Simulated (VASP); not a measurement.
# TiO2 (Anatase): the relaxed cell at several levels

How close do the usual functionals, with and without dispersion, come to the cell of TiO2 (Anatase)? The levels: LDA, PBEsol, PBE, r2SCAN, PBE + D3(BJ), r2SCAN + rVV10, BLYP + D3(BJ) and optB88-vdW. The start is a cell from a database of measured crystal structures.

Program: VASP 6.6.1. Level of theory: LDA; plane waves and PAW (Ti_sv, O), in the first sound run; inputs show where later runs differ. Results are calculated unless marked as measured.

**Measured values to reproduce.**

For TiO2, anatase (single crystal, quoted from earlier work), “Preparation of hydrogen, fluorine and chlorine doped and co-doped titanium dioxide photocatalysts: a theoretical and experimental approach” (2021, pmc:7952686) quotes earlier work: lattice constant a (a = b, tetragonal cell) 3.782 Å [literature value quoted in the paper's theory part]; lattice constant c (c, tetragonal cell) 9.502 Å [literature value quoted in the paper's theory part].

**1. Set-up**

Before any relaxation, the start is as follows. Symmetry: I4_1/amd, No. 141, tetragonal system. The conventional cell has a = 3.784 Å, b = 3.784 Å, c = 9.515 Å, α = 90.00°, β = 90.00°, γ = 90.00°. Nearest to Ti lie 6 O at 1.93 to 1.98 Å. Nearest to O lie 3 Ti at 1.93 to 1.98 Å. Farther neighbours and most contacts between anions are not listed.

**2. Relaxation with LDA**

The start need not lie at this functional's minimum. ISIF = 3 frees volume, shape and positions, and EDIFFG sets the threshold on forces and stress at which the search stops. LDA, the lowest rung, knows the local density alone.

INCAR

```
SYSTEM = TiO2
PREC = Accurate
ENCUT = 560
EDIFF = 1E-06
NELM = 100
ISMEAR = -1
SIGMA = 0.05
LREAL = .FALSE.
ALGO = Normal
GGA = CA
NBANDS = 30
LASPH = .TRUE.
LORBIT = 11
LWAVE = .FALSE.
LCHARG = .FALSE.
KPAR = 4
IBRION = 2
NSW = 60
ISIF = 3
EDIFFG = -0.01
```

POSCAR

```
TiO2
1.0
   -1.8921000000      1.8921000000      4.7573000000
    1.8921000000     -1.8921000000      4.7573000000
    1.8921000000      1.8921000000     -4.7573000000
Ti O
2 4
Direct
    0.0000000000      0.0000000000      0.0000000000
    0.7500000000      0.2500000000      0.5000000000
    0.2081000000      0.2081000000      0.0000000000
    0.9581000000      0.4581000000      0.5000000000
    0.5419000000      0.0419000000      0.5000000000
    0.7919000000      0.7919000000      0.0000000000
```

KPOINTS

```
Automatic mesh
0
Gamma
7 7 7
0 0 0
```

Potentials, in the order of the species: Ti_sv and O (PBE family, release 64).

Command:

```bash
> mpirun -np 4 vasp_std
```

Output:

```text
[banner, memory and clock lines left out]
running    4 mpi-ranks, on    1 nodes
 distrk:  each k-point on    1 cores,    4 groups
 distr:  one band on    1 cores,    1 groups

 POSCAR found type information on POSCAR TiO
 POSCAR found :  2 types and       6 ions
|                                                                             |
|               ----> ADVICE to this user running VASP <----                  |
|                                                                             |
|     You enforced a specific xc type in the INCAR file but a different       |
|     [... a line on the potential file left out ...]
|     I HOPE YOU KNOW WHAT YOU ARE DOING!                                     |
|                                                                             |

 LDA part: xc-table for (Slater(with rela. corr.)+CA(PZ))
 , standard interpolation
 POSCAR, INCAR and KPOINTS ok, starting setup
 FFT: planning ... GRIDC
 FFT: planning ... GRID_SOFT
 FFT: planning ... GRID
 WAVECAR not read
 entering main loop
       N       E                     dE             d eps       ncg     rms          rms(c)
DAV:   1     0.686471942908E+03    0.68647E+03   -0.25713E+04  2400   0.196E+03
DAV:   2     0.394648815434E+02   -0.64701E+03   -0.61514E+03  2622   0.563E+02
DAV:   3    -0.701151382147E+02   -0.10958E+03   -0.10692E+03  3530   0.209E+02
DAV:   4    -0.751659518913E+02   -0.50508E+01   -0.50445E+01  3500   0.457E+01
DAV:   5    -0.753672627769E+02   -0.20131E+00   -0.20126E+00  3198   0.746E+00    0.324E+01
DAV:   6    -0.596997041698E+02    0.15668E+02   -0.99804E+01  3176   0.971E+01    0.121E+01
DAV:   7    -0.592370882029E+02    0.46262E+00   -0.15532E+01  3138   0.323E+01    0.888E+00
DAV:   8    -0.591506162768E+02    0.86472E-01   -0.36388E+00  2912   0.195E+01    0.411E+00
DAV:   9    -0.589677750464E+02    0.18284E+00   -0.11165E+00  2924   0.103E+01    0.103E+00
DAV:  10    -0.589766652948E+02   -0.88902E-02   -0.10650E-01  2868   0.252E+00    0.501E-01
DAV:  11    -0.589719847667E+02    0.46805E-02   -0.25281E-02  2758   0.102E+00    0.825E-02
DAV:  12    -0.589721477580E+02   -0.16299E-03   -0.19442E-03  2746   0.485E-01    0.146E-01
DAV:  13    -0.589719993523E+02    0.14841E-03   -0.45863E-04  2852   0.226E-01    0.341E-02
DAV:  14    -0.589719951995E+02    0.41528E-05   -0.77266E-05  3386   0.817E-02    0.108E-02
DAV:  15    -0.589719953992E+02   -0.19967E-06   -0.11015E-05  3134   0.326E-02    0.541E-03
DAV:  16    -0.589719953401E+02    0.59043E-07   -0.37668E-07  1248   0.623E-03
   1 F= -.58971995E+02 E0= -.58971995E+02  d E =-.589720E+02
 curvature:   0.00 expect dE= 0.000E+00 dE for cont linesearch  0.000E+00
 trial: gam= 0.00000 g(F)=  0.148E-02 g(S)=  0.133E+00 ort = 0.000E+00 (trialstep = 0.100E+01)
 search vector abs. value=  0.134E+00
 bond charge predicted
       N       E                     dE             d eps       ncg     rms          rms(c)
DAV:   1    -0.599990851232E+02   -0.10271E+01   -0.32959E+01  3024   0.603E+01    0.984E+00
DAV:   2    -0.590933679997E+02    0.90572E+00   -0.36885E+00  2688   0.178E+01    0.402E+00
DAV:   3    -0.589087716723E+02    0.18460E+00   -0.14898E+00  2862   0.853E+00    0.969E-01
DAV:   4    -0.589268351155E+02   -0.18063E-01   -0.26598E-01  2966   0.272E+00    0.631E-01
DAV:   5    -0.589298668084E+02   -0.30317E-02   -0.65926E-03  3046   0.634E-01    0.492E-01
DAV:   6    -0.589444367280E+02   -0.14570E-01   -0.28003E-02  3428   0.851E-01    0.321E-01
DAV:   7    -0.589462228186E+02   -0.17861E-02   -0.75205E-03  3482   0.548E-01    0.111E-01
DAV:   8    -0.589465750082E+02   -0.35219E-03   -0.75876E-04  3240   0.211E-01    0.181E-02
DAV:   9    -0.589466263946E+02   -0.51386E-04   -0.20599E-04  3794   0.592E-02    0.155E-02
DAV:  10    -0.589466290453E+02   -0.26507E-05   -0.12770E-05  2568   0.268E-02    0.385E-03
DAV:  11    -0.589466290545E+02   -0.92214E-08   -0.78515E-07  1230   0.804E-03
   2 F= -.58946629E+02 E0= -.58946629E+02  d E =0.253663E-01
[...]
3 F= -.59001403E+02 E0= -.59001403E+02  d E =-.294077E-01
[...]
4 F= -.59001398E+02 E0= -.59001398E+02  d E =-.294028E-01
[...]
5 F= -.59002114E+02 E0= -.59002114E+02  d E =-.716157E-03
 trial-energy change:   -0.000716  1 .order   -0.000763   -0.002222    0.000697
 step:   0.6592(harm=  0.6754)  dis= 0.00226  next Energy=   -59.002205 (dE=-0.806E-03)
 bond charge predicted
       N       E                     dE             d eps       ncg     rms          rms(c)
DAV:   1    -0.590024529123E+02   -0.33919E-03   -0.31530E-02  2400   0.146E+00    0.111E-01
DAV:   2    -0.590023153090E+02    0.13760E-03   -0.12109E-03  2716   0.307E-01    0.646E-02
DAV:   3    -0.590022097232E+02    0.10559E-03   -0.25790E-04  2628   0.152E-01    0.111E-02
DAV:   4    -0.590022119831E+02   -0.22599E-05   -0.37321E-05  2754   0.503E-02    0.577E-03
DAV:   5    -0.590022117997E+02    0.18343E-06   -0.21355E-06  1704   0.108E-02
   6 F= -.59002212E+02 E0= -.59002212E+02  d E =-.813628E-03
 curvature:  -0.34 expect dE=-0.144E-04 dE for cont linesearch -0.191E-07
 trial: gam=-0.00127 g(F)=  0.560E-08 g(S)=  0.420E-04 ort =-0.119E-04 (trialstep = 0.842E+00)
 search vector abs. value=  0.420E-04
 reached required accuracy - stopping structural energy minimisation
```

Wall time 82 s (4 MPI ranks of Intel Xeon 6975P-C (Granite Rapids), shared host); peak memory 1 GiB; 5.4 min of CPU time.

The logs omit lines about the potential files and the build; timing stands in the text.

OUTCAR, selected parts (step 2):

```text
ion  position               nearest neighbor table
   1  0.000  0.000  0.000-   5 1.93   4 1.93   5 1.93   4 1.93   3 1.98   6 1.98
   2  0.750  0.250  0.500-   6 1.93   3 1.93   6 1.93   3 1.93   4 1.98   5 1.98
   3  0.208  0.208  0.000-   2 1.93   2 1.93   1 1.98
   4  0.958  0.458  0.500-   1 1.93   1 1.93   2 1.98
   5  0.542  0.042  0.500-   1 1.93   1 1.93   2 1.98
   6  0.792  0.792  0.000-   2 1.93   2 1.93   1 1.98

  LATTYP: Found a body centered tetragonal cell.
 ALAT       =     3.7842000000
 C/A-ratio  =     2.5142962846

 Subroutine GETGRP returns: Found 16 space group operations
 (whereof  8 operations were pure point group operations)

The static configuration has the point symmetry D_2d.
 The point group associated with its full space group is D_4h.

 Found     40 irreducible k-points:

   k-points           NKPTS =     40   k-points in BZ     NKDIM =     40   number of bands    NBANDS=     30

   dimension x,y,z NGX =    42 NGY =   42 NGZ =   42
   dimension x,y,z NGXF=    84 NGYF=   84 NGZF=   84

   ENCUT  =  560.0 eV  41.16 Ry    6.42 a.u.  10.53 10.53 10.53*2*pi/ulx,y,z

   NELECT =      48.0000    total number of electrons

 k-points in reciprocal lattice and weights: Automatic mesh
   0.00000000  0.00000000  0.00000000       0.003
   0.14285714  0.00000000  0.00000000       0.023
   0.28571429  0.00000000  0.00000000       0.023
   0.42857143 -0.00000000  0.00000000       0.023
   0.14285714  0.14285714  0.00000000       0.023
   0.28571429  0.14285714  0.00000000       0.047
   0.42857143  0.14285714  0.00000000       0.047
  -0.42857143  0.14285714  0.00000000       0.047
  -0.28571429  0.14285714  0.00000000       0.047
[...]
-0.42857143  0.42857143  0.42857143       0.012
  -0.42857143 -0.42857143  0.42857143       0.006

 average (electrostatic) potential at core
       1 -76.4369       2 -76.4369       3 -70.0329       4 -70.0329       5 -70.0329
       6 -70.0329

 E-fermi :   4.3100

 k-point     1 :       0.0000    0.0000    0.0000
  band No.  band energies     occupation
    ...
     20       2.4800      2.00000
     21       2.5002      2.00000
     22       2.5002      2.00000
     23       2.7638      2.00000
     24       2.7638      2.00000
     25       5.3157      0.00000
     26       6.1114      0.00000
     27       7.3189      0.00000
     28       7.3189      0.00000
     29       7.3498      0.00000
    ...

 k-point     2 :       0.1429    0.0000    0.0000
  band No.  band energies     occupation
    ...
     20       2.0437      2.00000
     21       2.2970      2.00000
     22       2.4710      2.00000
     23       2.5478      2.00000
     24       2.7932      2.00000
     25       5.7980      0.00000
     26       6.1957      0.00000
     27       6.8554      0.00000
     28       7.0533      0.00000
     29       7.2623      0.00000
    ...

 k-point     3 :       0.2857    0.0000    0.0000
  band No.  band energies     occupation
    ...
     20       1.4258      2.00000
     21       1.6779      2.00000
     22       2.3904      2.00000
     23       2.4775      2.00000
     24       2.7069      2.00000
     25       6.2964      0.00000
     26       6.6473      0.00000
     27       6.7072      0.00000
     28       6.9051      0.00000
     29       7.1927      0.00000
    ...

  Total        0.0377649      0.0377649      0.0486545      0.0000000     -0.0000000      0.0000000
  in kB        0.9110403      0.9110403      1.1737423      0.0000000     -0.0000000      0.0000000
  external PRESSURE =       0.9986076 kB  Pullay stress =       0.0000000 kB

  energy-cutoff  :      560.00
  volume of cell :       66.41
      direct lattice vectors                 reciprocal lattice vectors
    -1.873464302  1.873464302  4.730535367     0.000000000  0.266885256  0.105696282
     1.873464302 -1.873464302  4.730535367     0.266885256  0.000000000  0.105696282
     1.873464302  1.873464302 -4.730535367     0.266885256  0.266885256  0.000000000

 POSITION                                       TOTAL-FORCE (eV/Angst)
 -----------------------------------------------------------------------------------
      0.00000      0.00000      0.00000         0.000000      0.000000     -0.000000
      0.00000      1.87346      2.36527         0.000000      0.000000     -0.000000
      0.00000      0.00000      1.96933        -0.000000      0.000000      0.000170
      0.00000      1.87346      4.33460         0.000000     -0.000000      0.000170
      0.00000      1.87346      0.39594         0.000000     -0.000000     -0.000170
      0.00000      0.00000      7.49174        -0.000000      0.000000     -0.000170
 -----------------------------------------------------------------------------------
    total drift:                               -0.000000     -0.000000     -0.000000

  FREE ENERGIE OF THE ION-ELECTRON SYSTEM (eV)
  ---------------------------------------------------
  free  energy   TOTEN  =       -59.0022117997 eV

  energy  without entropy=      -59.0022117996  energy(sigma->0) =      -59.00221180

 reached required accuracy - stopping structural energy minimisation

 total charge
# of ion       s       p       d       tot
------------------------------------------
    1        2.236   6.327   1.818  10.381
    2        2.236   6.327   1.818  10.381
    3        1.558   3.492   0.000   5.050
    4        1.558   3.492   0.000   5.050
    5        1.558   3.492   0.000   5.050
    6        1.558   3.492   0.000   5.050
--------------------------------------------------
tot         10.704  26.624   3.636  40.963

[... 3 further parts left out ...]
```

The gap is read on the k-mesh alone, so it is an upper bound where the band edges lie off the mesh. The PAW data sets were made with PBE, though LDA sets exist; this is a small mismatch. The run keeps the 16 symmetry operations of its start, so it cannot find a distortion of lower symmetry.

The steps of the relaxation:

```
step  energy less that of the first step (eV)  largest force (eV/Å)  pressure (GPa)  volume (Å³)
   1                                   0.0000                0.0875           -5.50        68.13
   2                                   0.0254                0.2985            8.33        64.35
   3                                  -0.0294                0.0699           -0.04        66.49
   4                                  -0.0294                0.0733            0.03        66.46
   5                                  -0.0301                0.0234            0.07        66.40
   6                                  -0.0302                0.0002            0.10        66.41
```

```
conventional cell, symmetrised  before  after  change
                         a (Å)   3.784  3.747  -1.0 %
                         b (Å)   3.784  3.747  -1.0 %
                         c (Å)   9.515  9.461  -0.6 %
              volume (Å³/atom)   11.35  11.07  -2.5 %
```

Final coordinates:

```
Ti O
1.0
    -1.87346    1.87346    4.73054
     1.87346   -1.87346    4.73054
     1.87346    1.87346   -4.73054
Ti O
2 4
Direct
  0.00000 0.00000 0.00000
  0.75000 0.25000 0.50000
  0.20815 0.20815 0.00000
  0.95815 0.45815 0.50000
  0.54185 0.04185 0.50000
  0.79185 0.79185 0.00000
```

This step gave:

```
electrons                       : 48
bands                           : 30
irreducible k-points            : 40
symmetry operations             : 16
free energy (TOTEN)             : -59.0022 eV
Fermi energy                    : 4.31 eV
pressure                        : 0.09986 GPa
metallic                        : no
valence top at k                : -0.4286, 0.4286, 0
conduction bottom at k          : 0, 0, 0
least direct gap at k           : -0.2857, -0.2857, 0.2857
SCF cycles over all ionic steps : 54
gap on the k-mesh               : 2.037 eV
least direct gap on the k-mesh  : 2.396 eV
```

It ends with forces under 0.001 eV/Å and a pressure of 0.10 GPa. The volume lies -2.5 % from that of the database's start, which holds the thermal and zero-point expansion of its experiment. The conventional cell has a = 3.747 and c = 9.461 Å.

[end of part 1 of 4]

[Lines on the potential files, build, host, timing and source positions are cut from VASP's logs without a mark.]

[Logs are printed without paths, hosts, clocks, repeated set-up lines and the standing remarks that a program may print on its own settings, such as how far it seeks lower states.]

[Hosts, paths, dates, database ids (printed as entryN), source tags and the programs' standing remarks are cut or masked in the printed files.]

[A measured line is paired with the nearest computed mode of its activity, which favours agreement.]

[In band tables of VASP the shares of atoms and orbitals are scaled to a sum of 1 inside the atoms' spheres.]
